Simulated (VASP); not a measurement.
# Rb2NaSbCl6 (Fm-3m) in VASP: single point with PBEsol

Aim: the single point of Rb2NaSbCl6 with PBEsol.

Everything below comes from runs of VASP 6.6.1. Logs are shortened: lines on timing, memory, paths and dates and some standing lists are left out, and cuts for length are marked.

## (1) The cell of the first run

The structure is cubic, space group Fm-3m (No. 225). Conventional cell: a = 10.848 Å, b = 10.848 Å, c = 10.848 Å, α = 90.00°, β = 90.00°, γ = 90.00°. Within 5.0 Å of Rb (site symmetry -43m) lie 12 Cl at 3.84 Å and 4 Na at 4.70 Å and 4 Sb at 4.70 Å. Within 3.6 Å of Na (site symmetry m-3m) lie 6 Cl at 2.77 Å. Within 3.5 Å of Sb (site symmetry m-3m) lie 6 Cl at 2.66 Å. Cl (site symmetry 4mm) has 1 Sb at 2.66 Å and 1 Na at 2.77 Å within 3.5 Å.

## (2) Single point, PBEsol

File INCAR:

```
SYSTEM = Rb2NaSbCl6
PREC = Accurate
ENCUT = 520
EDIFF = 1E-6
ISMEAR = 0
SIGMA = 0.01
LREAL = .False.
LASPH = .True.
NELM = 100
ALGO = Normal
ISIF = 2
LWAVE = .False.
LCHARG = .False.
GGA = PS
NBANDS = 47
```

File KPOINTS:

```
regular mesh
0
Gamma
  3 3 3
  0 0 0
```

File POSCAR:

```
Rb2NaSbCl6
1.0
    0.0000000000      5.4240140000      5.4240140000
    5.4240140000      0.0000000000      5.4240140000
    5.4240140000      5.4240140000      0.0000000000
Rb Na Sb Cl
2 1 1 6
Direct
    0.7500000000      0.7500000000      0.7500000000
    0.2500000000      0.2500000000      0.2500000000
    0.5000000000      0.5000000000      0.5000000000
    0.0000000000      0.0000000000      0.0000000000
    0.7549370000      0.2450630000      0.2450630000
    0.2450630000      0.2450630000      0.7549370000
    0.2450630000      0.7549370000      0.7549370000
    0.2450630000      0.7549370000      0.2450630000
    0.7549370000      0.2450630000      0.7549370000
    0.7549370000      0.7549370000      0.2450630000
```

Potentials or basis: VASP PAW PBE potentials, release 64 (Rb_sv, Na_pv, Sb, Cl).

On the command line:

```
$ cat potpaw_PBE.64/Rb_sv/POTCAR potpaw_PBE.64/Na_pv/POTCAR potpaw_PBE.64/Sb/POTCAR potpaw_PBE.64/Cl/POTCAR > POTCAR
$ mpirun -np 1 vasp_std > vasp.out
```

OUTCAR:

```text
SYSTEM = Rb2NaSbCl6
   PREC = Accurate
   ENCUT = 520
   EDIFF = 1E-6
   ISMEAR = 0
   LREAL = .False.
   LASPH = .True.
   NELM = 100
   ISIF = 2
   GGA = PS

 ion  position               nearest neighbor table
   1  0.750  0.750  0.750-   7 3.84   9 3.84  10 3.84   5 3.84   8 3.84  10 3.84   5 3.84   6 3.84
                             9 3.84   6 3.84   7 3.84   8 3.84   4 4.70   4 4.70   4 4.70   4 4.70
   2  0.250  0.250  0.250-   5 3.84   9 3.84  10 3.84   7 3.84   8 3.84  10 3.84   6 3.84   7 3.84
                             9 3.84   5 3.84   6 3.84   8 3.84   4 4.70   4 4.70   4 4.70   4 4.70
   3  0.500  0.500  0.500-
   4  0.000  0.000  0.000-   5 2.66   6 2.66   7 2.66   8 2.66   9 2.66  10 2.66   1 4.70   1 4.70
                             1 4.70   2 4.70   1 4.70   2 4.70   2 4.70   2 4.70
   5  0.755  0.245  0.245-   4 2.66   1 3.84   2 3.84   1 3.84   2 3.84
   6  0.245  0.245  0.755-   4 2.66   1 3.84   2 3.84   1 3.84   2 3.84
   7  0.245  0.755  0.755-   4 2.66   1 3.84   1 3.84   2 3.84   2 3.84
   8  0.245  0.755  0.245-   4 2.66   1 3.84   2 3.84   1 3.84   2 3.84
   9  0.755  0.245  0.755-   4 2.66   1 3.84   1 3.84   2 3.84   2 3.84
  10  0.755  0.755  0.245-   4 2.66   1 3.84   1 3.84   2 3.84   2 3.84

  LATTYP: Found a face centered cubic cell.
 ALAT       =    10.8480280000

  Lattice vectors:

 A1 = (   0.0000000000,   5.4240140000,   5.4240140000)
 A2 = (   5.4240140000,   0.0000000000,   5.4240140000)
 A3 = (   5.4240140000,   5.4240140000,   0.0000000000)

Analysis of symmetry for initial positions (statically):
=====================================================================
 Subroutine PRICEL returns:
 Original cell was already a primitive cell.

 Routine SETGRP: Setting up the symmetry group for a
 face centered cubic supercell.

 Subroutine GETGRP returns: Found 48 space group operations
 (whereof 48 operations were pure point group operations)
 out of a pool of 48 trial point group operations.

The static configuration has the point symmetry O_h .

Analysis of symmetry for dynamics (positions and initial velocities):
=====================================================================
 Subroutine PRICEL returns:
 Original cell was already a primitive cell.

 Routine SETGRP: Setting up the symmetry group for a
 face centered cubic supercell.

 Subroutine GETGRP returns: Found 48 space group operations
 (whereof 48 operations were pure point group operations)
 out of a pool of 48 trial point group operations.

The dynamic configuration has the point symmetry O_h .

 Subroutine INISYM returns: Found 48 space group operations
 (whereof 48 operations are pure point group operations),
 and found     1 'primitive' translations

----------------------------------------------------------------------------------------

                                     Primitive cell

  volume of cell :     319.1482

  direct lattice vectors                    reciprocal lattice vectors
     0.000000000  5.424014000  5.424014000    -0.092182653  0.092182653  0.092182653
     5.424014000  0.000000000  5.424014000     0.092182653 -0.092182653  0.092182653
     5.424014000  5.424014000  0.000000000     0.092182653  0.092182653 -0.092182653

  length of vectors
     7.670714161  7.670714161  7.670714161     0.159665038  0.159665038  0.159665038

  position of ions in fractional coordinates (direct lattice)
     0.750000000  0.750000000  0.750000000
     0.250000000  0.250000000  0.250000000
     0.500000000  0.500000000  0.500000000
     0.000000000  0.000000000  0.000000000
     0.754937000  0.245063000  0.245063000
     0.245063000  0.245063000  0.754937000
     0.245063000  0.754937000  0.754937000
     0.245063000  0.754937000  0.245063000
     0.754937000  0.245063000  0.754937000
     0.754937000  0.754937000  0.245063000

  ion indices of the primitive-cell ions
   primitive index   ion index
                 1           1
                 2           2
                 3           3
                 4           4
                 5           5
                 6           6
                 7           7
                 8           8
                 9           9
                10          10

----------------------------------------------------------------------------------------

 KPOINTS: regular mesh

Automatic generation of k-mesh.
 Grid dimensions read from file:
 generate k-points for:    3    3    3

 Generating k-lattice:

  Cartesian coordinates                     Fractional coordinates (reciprocal lattice)
    -0.030727551  0.030727551  0.030727551     0.333333333  0.000000000  0.000000000
     0.030727551 -0.030727551  0.030727551     0.000000000  0.333333333  0.000000000
     0.030727551  0.030727551 -0.030727551     0.000000000  0.000000000  0.333333333

  Length of vectors
     0.053221679  0.053221679  0.053221679

  Shift w.r.t. Gamma in fractional coordinates (k-lattice)
     0.000000000  0.000000000  0.000000000

 Subroutine IBZKPT returns following result:
 ===========================================

 Found      4 irreducible k-points:

 Following reciprocal coordinates:
            Coordinates               Weight
  0.000000  0.000000  0.000000      1.000000
  0.333333  0.000000  0.000000      8.000000
  0.333333  0.333333  0.000000      6.000000
 -0.333333  0.333333  0.000000     12.000000
   k-points           NKPTS =      4   k-points in BZ     NKDIM =      4   number of bands    NBANDS=     47
   number of dos      NEDOS =    301   number of ions     NIONS =     10
   total plane-waves  NPLWV = 216000
   dimension x,y,z NGX =    60 NGY =   60 NGZ =   60
   dimension x,y,z NGXF=   120 NGYF=  120 NGZF=  120
   ions per type =               2   1   1   6
   NGX,Y,Z   is equivalent  to a cutoff of  13.00, 13.00, 13.00 a.u.
   NGXF,Y,Z  is equivalent  to a cutoff of  26.01, 26.01, 26.01 a.u.
 SYSTEM =  Rb2NaSbCl6
   PREC   = accura    normal or accurate (medium, high low for compatibility)
   ISTART =      0    job   : 0-new  1-cont  2-samecut
   ICHARG =      2    charge: 1-file 2-atom 10-const
   ISPIN  =      1    spin polarized calculation?
   LNONCOLLINEAR =      F non collinear calculations
   LSORBIT =      F    spin-orbit coupling
   LASPH  =      T    aspherical Exc in radial PAW
   ENCUT  =  520.0 eV  38.22 Ry    6.18 a.u.  14.26 14.26 14.26*2*pi/ulx,y,z
   NELM   =    100;   NELMIN=  2; NELMDL= -5     # of ELM steps
   EDIFF  = 0.1E-05   stopping-criterion for ELM
   LREAL  =      F    real-space projection
   EDIFFG = 0.1E-04   stopping-criterion for IOM
   NSW    =      0    number of steps for IOM
   IBRION =     -1    ionic relax: 0-MD 1-quasi-New 2-CG
   NFREE  =      0    steps in history (QN), initial steepest desc. (CG)
   ISIF   =      2    stress and relaxation
   ISYM   =      2    0-nonsym 1-usesym 2-fastsym
   POTIM  = 0.5000    time-step for ionic-motion
   TEBEG  =    0.0;   TEEND  =   0.0 temperature during run
   PSTRESS=    0.0 pullay stress
   NELECT =      72.0000    total number of electrons
   NUPDOWN=      -1.0000    fix difference up-down
   EMIN   =  10.00;   EMAX   =-10.00  energy-range for DOS
   EFERMI =   0.00;   METHOD = LEGACY
   ISMEAR =     0;   SIGMA  =   0.01  broadening in eV -4-tet -1-fermi 0-gaus
   EFERMI_NEDOS =   21; number of points for ismear=-14 and -15
   IALGO  =     38    algorithm
   IMIX   =      4    mixing-type and parameters
     AMIX     =   0.40;   BMIX     =  1.00
     AMIX_MAG =   1.60;   BMIX_MAG =  1.00
  volume/ion in A,a.u.               =      31.91       215.37
  Fermi-wavevector in a.u.,A,eV,Ry     =   0.996601  1.883304 13.513504  0.993215
  Thomas-Fermi vector in A             =   2.128701
   LORBIT       =      0    0 simple, 1 ext, 2 COOP (PROOUT), +10 PAW based schemes
   GGA     = PS    functional components
   LHFCALC =     F    Hartree Fock is set to
   AEXX    =    0.0000 exact exchange contribution
   IVDW    =     0    specifies the selected vdW correction
   LEPSILON=     F    determine dielectric tensor
   LRPA    =     F    only Hartree local field effects (RPA)
 non-spin polarized calculation
 Gauss-broadening in eV      SIGMA  =   0.01
  energy-cutoff  :      520.00
  volume of cell :      319.15
 maximum number of plane-waves:      8616
 NGX is ok and might be reduce to    60
   NGX = 29   NGY = 29   NGZ = 29

 number of electron      71.9999995 magnetization

 Free energy of the ion-electron system (eV)
  ---------------------------------------------------
  ext. energy  EPLUGINS =         0.00000000
  ---------------------------------------------------
  free energy    TOTEN  =       -34.97101096 eV

  energy without entropy =      -34.97101096  energy(sigma->0) =      -34.97101096

 E-fermi :   0.1183     XC(G=0):  -7.7530

 val. band max:        0.0083890307   @ k =  -0.3333   0.3333   0.0000
 cond. band min:       3.1311936325   @ k =   0.3333   0.0000   0.0000
 fundamental gap:      3.1228046017
 Fermi energy:         0.1182970756

 k-point     1 :       0.0000    0.0000    0.0000
  band No.  band energies     occupation
      1     -25.4697      2.00000
      2     -25.4682      2.00000
      3     -21.9166      2.00000
      4     -21.9166      2.00000
      5     -21.9166      2.00000
      6     -14.1937      2.00000
[... 39 lines left out ...]
     46       6.6640      0.00000
     47       7.1597      0.00000

 k-point     2 :       0.3333    0.0000    0.0000
  band No.  band energies     occupation
      1     -25.4693      2.00000
      2     -25.4685      2.00000
      3     -21.9166      2.00000
      4     -21.9166      2.00000
      5     -21.9166      2.00000
      6     -14.1352      2.00000
[... 39 lines left out ...]
     46       7.0805      0.00000
     47       7.3988      0.00000

 k-point     3 :       0.3333    0.3333    0.0000
  band No.  band energies     occupation
      1     -25.4693      2.00000
      2     -25.4685      2.00000
      3     -21.9166      2.00000
      4     -21.9166      2.00000
      5     -21.9166      2.00000
      6     -14.1227      2.00000
[... 39 lines left out ...]
     46       7.2913      0.00000
     47       7.2913      0.00000

 k-point     4 :      -0.3333    0.3333    0.0000
  band No.  band energies     occupation
      1     -25.4689      2.00000
      2     -25.4689      2.00000
      3     -21.9166      2.00000
      4     -21.9166      2.00000
      5     -21.9166      2.00000
      6     -14.0960      2.00000
[... 39 lines left out ...]
     46       7.7388      0.00000
     47       7.8227      0.00000

------------------------ aborting loop because EDIFF is reached ----------------------------------------

  FORCE on cell =-STRESS in cart. coord.  units (eV):
  Direction    XX          YY          ZZ          XY          YZ          ZX
  --------------------------------------------------------------------------------------
  -------------------------------------------------------------------------------------
  Total       -2.4852447     -2.4852447     -2.4852447     -0.0000000     -0.0000000      0.0000000
  in kB      -12.4763440    -12.4763440    -12.4763440     -0.0000000     -0.0000000      0.0000000
  external PRESSURE =     -12.4763440 kB  Pullay stress =       0.0000000 kB

 VOLUME and BASIS-vectors are now :
 -----------------------------------------------------------------------------
  energy-cutoff  :      520.00
  volume of cell :      319.15
      direct lattice vectors                 reciprocal lattice vectors
     0.000000000  5.424014000  5.424014000    -0.092182653  0.092182653  0.092182653
     5.424014000  0.000000000  5.424014000     0.092182653 -0.092182653  0.092182653
     5.424014000  5.424014000  0.000000000     0.092182653  0.092182653 -0.092182653

 POSITION                                       TOTAL-FORCE (eV/Angst)
 -----------------------------------------------------------------------------------
      8.13602      8.13602      8.13602        -0.000000     -0.000000     -0.000000
      2.71201      2.71201      2.71201         0.000000     -0.000000      0.000000
      5.42401      5.42401      5.42401        -0.000000     -0.000000      0.000000
      0.00000      0.00000      0.00000        -0.000000     -0.000000     -0.000000
      2.65845      5.42401      5.42401        -0.127788     -0.000000      0.000000
      5.42401      5.42401      2.65845        -0.000000     -0.000000     -0.127788
      8.18958      5.42401      5.42401         0.127788     -0.000000      0.000000
      5.42401      2.65845      5.42401        -0.000000     -0.127788      0.000000
      5.42401      8.18958      5.42401        -0.000000      0.127788      0.000000
      5.42401      5.42401      8.18958        -0.000000     -0.000000      0.127788
 -----------------------------------------------------------------------------------
    total drift:                               -0.000000     -0.000000      0.000000

  FREE ENERGIE OF THE ION-ELECTRON SYSTEM (eV)
  ---------------------------------------------------
  free  energy   TOTEN  =       -34.9710109551 eV

  energy  without entropy=      -34.9710109551  energy(sigma->0) =      -34.97101096
```

Wall time 3.1 min (1 thread of Intel Xeon 8259CL, shared host); peak memory 0.5 GiB.

What came out:

- Free energy: -34.9710 eV
- Pressure: -1.2 GPa
- Largest force: 0.128 eV/Å
- Band gap on the k mesh: 3.12 eV (least direct gap 3.41 eV)

Forces on the atoms (eV/Å):
```
Rb   0.000  0.000  0.000
Rb   0.000  0.000  0.000
Na   0.000  0.000  0.000
Sb   0.000  0.000  0.000
Cl  -0.128  0.000  0.000
Cl   0.000  0.000 -0.128
Cl   0.128  0.000  0.000
Cl   0.000 -0.128  0.000
Cl   0.000  0.128  0.000
Cl   0.000  0.000  0.128
```

Caveat: the PAW data sets were made with another functional, which shifts forces and pressure a little; spin-orbit coupling is left out, which moves the levels of the heavy elements; an odd mesh through Γ misses points on the zone boundary, where band edges can lie.
